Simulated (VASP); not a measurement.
# Ga: structure and properties in VASP, part 2 of 4

What structure does Ga take at this level, and what are its properties? The start is a cell from a database of measured crystal structures.

VASP 6.6.1; rev-vdW-DF2; plane waves and PAW (Ga_d).

Still holding for the runs below: The k-mesh is coarse for a metal.

So far. Step 2 (Full relaxation (rev-vdW-DF2)): It ends with a largest force of 0.003 eV/Å and a pressure of 0.03 GPa. The volume lies +1.0 % from that of the database's start. The relaxed cell has a, b, c = 4.578, 7.596, 4.525 Å (conventional setting).

**3. Second relaxation**

A relaxation keeps the plane waves of the cell it began with, so it is repeated from the new cell, on a basis made for it.

Contents of INCAR:

```
SYSTEM = Ga
PREC = Accurate
ENCUT = 400
EDIFF = 1E-06
NELM = 100
ISMEAR = 1
SIGMA = 0.2
LREAL = .FALSE.
ALGO = Normal
GGA = MK
AGGAC = 0
LUSE_VDW = .TRUE.
PARAM1 = 0.1234
PARAM2 = 0.711357
ZAB_VDW = -1.8867
LASPH = .TRUE.
NBANDS = 32
LORBIT = 11
LWAVE = .FALSE.
LCHARG = .FALSE.
KPAR = 4
IBRION = 2
NSW = 60
ISIF = 3
EDIFFG = -0.01
```

Contents of POSCAR:

```
Ga
1.0
    2.2888697001     -3.7978809399      0.0000000000
    2.2888697001      3.7978809399      0.0000000000
    0.0000000000      0.0000000000      4.5248905122
Ga
4
Direct
    0.8428968956      0.1571031044      0.9119289388
    0.3428968956      0.6571031044      0.5880710612
    0.1571031044      0.8428968956      0.0880710612
    0.6571031044      0.3428968956      0.4119289388
```

Contents of KPOINTS:

```
Automatic mesh
0
Gamma
5 5 4
0 0 0
```

Potentials, in the order of the species: Ga_d (PBE family, release 64).

Launch:

```
$ mpirun -np 4 vasp_std
```

Output:

```text
[banner, memory and clock lines left out]
running    4 mpi-ranks, on    1 nodes
 distrk:  each k-point on    1 cores,    4 groups
 distr:  one band on    1 cores,    1 groups

 POSCAR found type information on POSCAR Ga
 POSCAR found :  1 types and       4 ions
 [... a notice as in an earlier step ...]

 [... a notice as in an earlier step ...]

 LDA part: xc-table for (Slater+PW92), standard interpolation
 POSCAR, INCAR and KPOINTS ok, starting setup
 FFT: planning ... GRIDC
 FFT: planning ... GRID_SOFT
 FFT: planning ... GRID
 WAVECAR not read
 entering main loop
       N       E                     dE             d eps       ncg     rms          rms(c)
DAV:   1     0.341518856277E+03    0.34152E+03   -0.22406E+04  1752   0.265E+03
DAV:   2     0.372739202542E+02   -0.30424E+03   -0.29905E+03  1800   0.505E+02
DAV:   3     0.121154997164E+01   -0.36062E+02   -0.35788E+02  1976   0.139E+02
DAV:   4     0.220104979337E+00   -0.99144E+00   -0.98603E+00  1960   0.275E+01
DAV:   5     0.199399206700E+00   -0.20706E-01   -0.20704E-01  2040   0.397E+00    0.240E+00
DAV:   6     0.283381661719E+00    0.83982E-01   -0.20117E-01  2096   0.616E+00    0.130E+00
DAV:   7     0.300075767855E+00    0.16694E-01   -0.56969E-02  2368   0.261E+00    0.304E-01
DAV:   8     0.300904309783E+00    0.82854E-03   -0.13620E-02  1936   0.129E+00    0.454E-02
DAV:   9     0.300757847681E+00   -0.14646E-03   -0.89991E-04  1976   0.329E-01    0.249E-02
DAV:  10     0.300748110518E+00   -0.97372E-05   -0.19478E-04  1992   0.158E-01    0.512E-03
DAV:  11     0.300747540305E+00   -0.57021E-06   -0.32890E-05  2024   0.707E-02    0.436E-03
DAV:  12     0.300747748755E+00    0.20845E-06   -0.67602E-06  2000   0.295E-02
   1 F= 0.30074775E+00 E0= 0.30131770E+00  d E =0.300748E+00
 curvature:   0.00 expect dE= 0.000E+00 dE for cont linesearch  0.000E+00
 trial: gam= 0.00000 g(F)=  0.255E-05 g(S)=  0.292E-04 ort = 0.000E+00 (trialstep = 0.100E+01)
 search vector abs. value=  0.318E-04
 bond charge predicted
       N       E                     dE             d eps       ncg     rms          rms(c)
DAV:   1     0.300327237430E+00   -0.42030E-03   -0.57725E-03  2136   0.893E-01    0.117E-01
DAV:   2     0.300606186511E+00    0.27895E-03   -0.82846E-04  2120   0.391E-01    0.552E-02
DAV:   3     0.300689804821E+00    0.83618E-04   -0.95029E-05  2208   0.124E-01    0.129E-02
DAV:   4     0.300696697388E+00    0.68926E-05   -0.29360E-05  1840   0.500E-02    0.237E-03
DAV:   5     0.300696535593E+00   -0.16180E-06   -0.30249E-06  1576   0.188E-02
   2 F= 0.30069654E+00 E0= 0.30123639E+00  d E =-.512132E-04
[...]
3 F= 0.30073639E+00 E0= 0.30129354E+00  d E =-.113630E-04
 curvature:  -0.21 expect dE=-0.222E-04 dE for cont linesearch -0.175E-04
 ZBRENT: interpolating
 opt :   0.7301  next Energy=     0.300691 (dE=-0.572E-04)
 bond charge predicted
       N       E                     dE             d eps       ncg     rms          rms(c)
DAV:   1     0.300694142388E+00   -0.42262E-04   -0.55127E-04  2144   0.275E-01    0.365E-02
DAV:   2     0.300721492044E+00    0.27350E-04   -0.81723E-05  2120   0.123E-01    0.172E-02
DAV:   3     0.300729712433E+00    0.82204E-05   -0.91290E-06  2144   0.387E-02    0.407E-03
DAV:   4     0.300730488954E+00    0.77652E-06   -0.26526E-06  1288   0.154E-02
   4 F= 0.30073049E+00 E0= 0.30127807E+00  d E =-.172598E-04
 curvature:  -0.07 expect dE=-0.454E-06 dE for cont linesearch -0.366E-06
 trial: gam=-0.20144 g(F)=  0.719E-06 g(S)=  0.563E-05 ort = 0.128E-04 (trialstep = 0.946E+00)
 search vector abs. value=  0.250E-05
 reached required accuracy - stopping structural energy minimisation
```

The job ended after 2 min (4 MPI ranks of Intel Xeon Platinum 8259CL at 2.50GHz (Skylake/Cascade Lake), shared host; peak memory 1.5 GiB).

Parts of OUTCAR (step 3):

```text
  LATTYP: Found a base centered orthorhombic cell.
 ALAT       =     4.5777394002
 B/A-ratio  =     1.6592822823
 C/A-ratio  =     0.9884552432

 Found     27 irreducible k-points:

   ENCUT  =  400.0 eV  29.40 Ry    5.42 a.u.   7.23  7.23  7.38*2*pi/ulx,y,z

   NELECT =      52.0000    total number of electrons

 E-fermi :   4.8144

 k-point     1 :       0.0000    0.0000    0.0000
  band No.  band energies     occupation
    ...
     22       0.6135      2.00000
     23       1.1605      2.00000
     24       2.8289      2.00000
     25       3.0926      2.00000
     26       4.3337      2.00353
     27       5.6944     -0.00000
     28       5.9172     -0.00000
     29       5.9951     -0.00000
     30       9.7676      0.00000
     31      10.2657      0.00000
    ...

 k-point     2 :       0.2000   -0.0000    0.0000
  band No.  band energies     occupation
    ...
     22      -0.2166      2.00000
     23       1.0470      2.00000
     24       1.3684      2.00000
     25       3.5380      2.00000
     26       4.0181      2.00000
     27       5.8685     -0.00000
     28       7.2480     -0.00000
     29       7.9633     -0.00000
     30       8.2722     -0.00000
     31       9.1030      0.00000
    ...

Total vdW correction in eV:      9.8344125

  Total        0.0206101     -0.0043293     -0.0048619      0.0000000      0.0000000      0.0000000
  in kB        0.4195263     -0.0881250     -0.0989653      0.0000000      0.0000000      0.0000000
  external PRESSURE =       0.0774787 kB  Pullay stress =       0.0000000 kB

  energy-cutoff  :      400.00
  volume of cell :       78.71
      direct lattice vectors                 reciprocal lattice vectors
     2.289847769 -3.798085655 -0.000000000     0.218355127 -0.131645267 -0.000000000
     2.289847769  3.798085655  0.000000000     0.218355127  0.131645267  0.000000000
     0.000000000 -0.000000000  4.525116377     0.000000000 -0.000000000  0.220988792

 POSITION                                       TOTAL-FORCE (eV/Angst)
 -----------------------------------------------------------------------------------
      2.28985     -2.60458      4.12658         0.000000      0.001911     -0.000274
      2.28985      1.19351      2.66110         0.000000      0.001911      0.000274
      2.28985      2.60458      0.39854         0.000000     -0.001911      0.000274
      2.28985     -1.19351      1.86402         0.000000     -0.001911     -0.000274
 -----------------------------------------------------------------------------------
    total drift:                                0.000000     -0.000000      0.000000

  FREE ENERGIE OF THE ION-ELECTRON SYSTEM (eV)
  ---------------------------------------------------
  free  energy   TOTEN  =         0.3007304890 eV

  energy  without entropy=        0.3023732305  energy(sigma->0) =        0.30127807

Total vdW correction in eV:      9.8344091

 total charge
# of ion       s       p       d       tot
------------------------------------------
    1        0.970   0.704   9.957  11.631
    2        0.970   0.704   9.957  11.631
    3        0.970   0.704   9.957  11.631
    4        0.970   0.704   9.957  11.631
--------------------------------------------------
tot          3.880   2.815  39.828  46.523

[... 6 parts as in an earlier step ...]

[... 6 further parts left out ...]
```

Little changed from the start: no atom moved by 0.005 Å and no cell edge by 0.1 %.

This step gave:

```
free energy (TOTEN)             : 0.3007 eV
energy at zero smearing         : 0.3013 eV
Fermi energy                    : 4.814 eV
pressure                        : 0.007748 GPa
SCF cycles over all ionic steps : 26
```

It ends with a largest force of 0.002 eV/Å and a pressure of 0.01 GPa. The volume moved by only 0.05 %, so the volume is settled.

**4. Density, ELF and potential (rev-vdW-DF2)**

The relaxed cell gets a fresh self-consistent run, on a basis set for its own volume, to fix the density and to check the remaining stress.

INCAR, as its differences from that of step 3:

```diff
@@ -19,7 +19,5 @@
 LWAVE = .FALSE.
-LCHARG = .FALSE.
-KPAR = 4
-IBRION = 2
-NSW = 60
-ISIF = 3
-EDIFFG = -0.01
+LCHARG = .TRUE.
+ISIF = 2
+LELF = .TRUE.
+LVHAR = .TRUE.
```

Contents of POSCAR:

```
Ga
1.0
    2.2898477691     -3.7980856546      0.0000000000
    2.2898477691      3.7980856546      0.0000000000
    0.0000000000      0.0000000000      4.5251163768
Ga
4
Direct
    0.8428800631      0.1571199369      0.9119278231
    0.3428800631      0.6571199369      0.5880721769
    0.1571199369      0.8428800631      0.0880721769
    0.6571199369      0.3428800631      0.4119278231
```

KPOINTS is that of step 3.

Launch:

```
$ mpirun -np 4 vasp_std
```

Output:

```text
[banner, memory and clock lines left out]
running    4 mpi-ranks, on    1 nodes
 distrk:  each k-point on    4 cores,    1 groups
 distr:  one band on    1 cores,    4 groups

 POSCAR found type information on POSCAR Ga
 POSCAR found :  1 types and       4 ions
 [... a notice as in an earlier step ...]

 [... a notice as in an earlier step ...]

 LDA part: xc-table for (Slater+PW92), standard interpolation
 POSCAR, INCAR and KPOINTS ok, starting setup
 FFT: planning ... GRIDC
 FFT: planning ... GRID_SOFT
 FFT: planning ... GRID
 WAVECAR not read
 entering main loop
       N       E                     dE             d eps       ncg     rms          rms(c)
DAV:   1     0.341761245043E+03    0.34176E+03   -0.22675E+04  1776   0.263E+03
DAV:   2     0.382238219340E+02   -0.30354E+03   -0.29807E+03  1808   0.509E+02
DAV:   3     0.121612563667E+01   -0.37008E+02   -0.36810E+02  1976   0.140E+02
DAV:   4     0.220938845534E+00   -0.99519E+00   -0.99445E+00  1912   0.277E+01
DAV:   5     0.199275349820E+00   -0.21663E-01   -0.21659E-01  2144   0.405E+00    0.240E+00
DAV:   6     0.283205593136E+00    0.83930E-01   -0.19942E-01  2072   0.614E+00    0.130E+00
DAV:   7     0.299931067439E+00    0.16725E-01   -0.56551E-02  2440   0.262E+00    0.303E-01
DAV:   8     0.300778711562E+00    0.84764E-03   -0.13496E-02  1880   0.129E+00    0.454E-02
DAV:   9     0.300631720153E+00   -0.14699E-03   -0.91821E-04  1960   0.332E-01    0.249E-02
DAV:  10     0.300622394321E+00   -0.93258E-05   -0.19432E-04  2040   0.157E-01    0.505E-03
DAV:  11     0.300621704135E+00   -0.69019E-06   -0.32671E-05  1992   0.703E-02    0.454E-03
DAV:  12     0.300621988834E+00    0.28470E-06   -0.69877E-06  1944   0.304E-02
   1 F= 0.30062199E+00 E0= 0.30117001E+00  d E =-.164407E-02
```

Run time: 21 s. Hardware: 4 MPI ranks; peak memory 0.89 GiB.

Parts of OUTCAR (step 4):

```text
  LATTYP: Found a base centered orthorhombic cell.
 ALAT       =     4.5796955382
 B/A-ratio  =     1.6586629495
 C/A-ratio  =     0.9880823603

 Found     27 irreducible k-points:

   NELECT =      52.0000    total number of electrons

 E-fermi :   4.8144

 k-point     1 :       0.0000    0.0000    0.0000
  band No.  band energies     occupation
    ...
     22       0.6135      2.00000
     23       1.1606      2.00000
     24       2.8290      2.00000
     25       3.0927      2.00000
     26       4.3337      2.00352
     27       5.6943     -0.00000
     28       5.9172     -0.00000
     29       5.9951     -0.00000
     30       9.7677      0.00000
     31      10.2658      0.00000
    ...

 k-point     2 :       0.2000   -0.0000    0.0000
  band No.  band energies     occupation
    ...
     22      -0.2165      2.00000
     23       1.0470      2.00000
     24       1.3685      2.00000
     25       3.5380      2.00000
     26       4.0181      2.00000
     27       5.8686     -0.00000
     28       7.2480     -0.00000
     29       7.9633     -0.00000
     30       8.2722     -0.00000
     31       9.1030      0.00000
    ...

Total vdW correction in eV:      9.8344062

  Total        0.0257735     -0.0016206      0.0008356      0.0000000     -0.0000000      0.0000000
  in kB        0.5246299     -0.0329885      0.0170081      0.0000000     -0.0000000      0.0000000
  external PRESSURE =       0.1695498 kB  Pullay stress =       0.0000000 kB

  energy-cutoff  :      400.00
  volume of cell :       78.71
      direct lattice vectors                 reciprocal lattice vectors
     2.289847769 -3.798085655  0.000000000     0.218355127 -0.131645267  0.000000000
     2.289847769  3.798085655  0.000000000     0.218355127  0.131645267  0.000000000
     0.000000000  0.000000000  4.525116377     0.000000000  0.000000000  0.220988792

 POSITION                                       TOTAL-FORCE (eV/Angst)
 -----------------------------------------------------------------------------------
      2.28985     -2.60458      4.12658         0.000000      0.003210     -0.000318
      2.28985      1.19351      2.66110         0.000000      0.003210      0.000318
      2.28985      2.60458      0.39854         0.000000     -0.003210      0.000318
      2.28985     -1.19351      1.86402         0.000000     -0.003210     -0.000318
 -----------------------------------------------------------------------------------
    total drift:                                0.000000      0.000000      0.000000

  FREE ENERGIE OF THE ION-ELECTRON SYSTEM (eV)
  ---------------------------------------------------
  free  energy   TOTEN  =         0.3006219888 eV

  energy  without entropy=        0.3022660547  energy(sigma->0) =        0.30117001

Total vdW correction in eV:      9.8344096

[... 7 parts as in an earlier step ...]

[... 6 further parts left out ...]
```

This step gave:

* SCF cycles: 12
* free energy (TOTEN): 0.3006 eV
* energy at zero smearing: 0.3012 eV
* pressure: 0.01695 GPa

Valence electrons inside each PAW sphere by angular momentum. Sphere charges, by row:

```
atom  s (e)  p (e)  d (e)  tot (e)
 Ga1   0.97  0.704  9.957    11.63
 Ga2   0.97  0.704  9.957    11.63
 Ga3   0.97  0.704  9.957    11.63
 Ga4   0.97  0.704  9.957    11.63
```

ELF in the bc plane of the conventional cell at fractional x = 0.000, with atoms of Ga within 0.2 Å of it. It is the smooth field of the valence electrons, not physical close to the nuclei.

Ten even steps from '_' (0.05) to '@' (0.57), each cell a mean:
```
@@++......======..______::++##**++====**@@
##++......====--..__..--==++##%%##++++**@@
**++==--==++++==::::==++++++++******====**
--==++++**##**++++**##**==....==++==::..::
..--++##%%##++++++##@@**--....::====::____
__..--++**++--::==##@@%%==..__--++++--..__
____..====--__....**@@@@**====++**##++::__
..__..--====......++##@@**++++##%%##**==--
==::::==++++==--==++****====******++++++++
##**++++####**++++==--....::==++==....==**
@@##++++++##%%**++--..____::====::....--##
@@##--::--++**++--..____..--++++::__..==%%
```
Columns run along b (7.6 Å), rows up along c (4.5 Å), edges of the conventional cell, whose origin can differ from the input's. Atoms in or near the plane, at fractional coordinates: Ga at (0.16, 0.91), Ga at (0.66, 0.59), Ga at (0.84, 0.09), Ga at (0.34, 0.41).

Electrostatic potential energy in the bc plane of the conventional cell at fractional x = 0.000, with atoms of Ga within 0.2 Å of it. With pseudopotentials it is smooth inside the atoms' cores, unlike the true potential.

Ten even steps from '0' (-49 eV) to '9' (4 eV), each cell a mean:
```
841004899999999854468
851014899999999888889
974347999999766789999
998788999997411479999
999998767896200269999
999986323687300279999
999984001488644689999
999984101589888889999
999996434799999876679
999998878999999731148
987678999999999620026
863236899999999620037
```
Columns run along b (7.6 Å; values clipped at the 3rd and 97th percentile), rows up along c (4.5 Å), edges of the conventional cell, whose origin can differ from the input's. Atoms in or near the plane, at fractional coordinates: Ga at (0.16, 0.91), Ga at (0.66, 0.59), Ga at (0.84, 0.09), Ga at (0.34, 0.41).

Valence density in the bc plane of the conventional cell at fractional x = 0.000, with atoms of Ga within 0.2 Å of it. It is the smooth field of the valence electrons, not physical close to the nuclei.

Ten even steps from '0' (0 e/Å³) to '9' (14 e/Å³), each cell a mean:
```
016961000000000001100
015851000000000000000
001210000000000000000
000000000000144100000
000000000000389300000
000000242000267200000
000001695100011000000
000001584100000000000
000000121000000000000
000000000000000014410
000000000000000039830
002420000000000027620
```
Columns run along b (7.6 Å), rows up along c (4.5 Å), edges of the conventional cell, whose origin can differ from the input's. Atoms in or near the plane, at fractional coordinates: Ga at (0.16, 0.91), Ga at (0.66, 0.59), Ga at (0.84, 0.09), Ga at (0.34, 0.41).

In this run the pressure is 0.02 GPa, small enough to go on.

(Part 2 of 4 ends here.)

[Lines on the potential files, build, host, timing and source positions are cut from VASP's logs without a mark.]

[Logs are printed without paths, hosts, clocks, repeated set-up lines and the standing remarks that a program may print on its own settings, such as how far it seeks lower states.]

[Hosts, paths, dates, database ids (printed as entryN), source tags and the programs' standing remarks are cut or masked in the printed files.]

[A measured line is paired with the nearest computed mode of its activity, which favours agreement.]

[In band tables of VASP the shares of atoms and orbitals are scaled to a sum of 1 inside the atoms' spheres.]
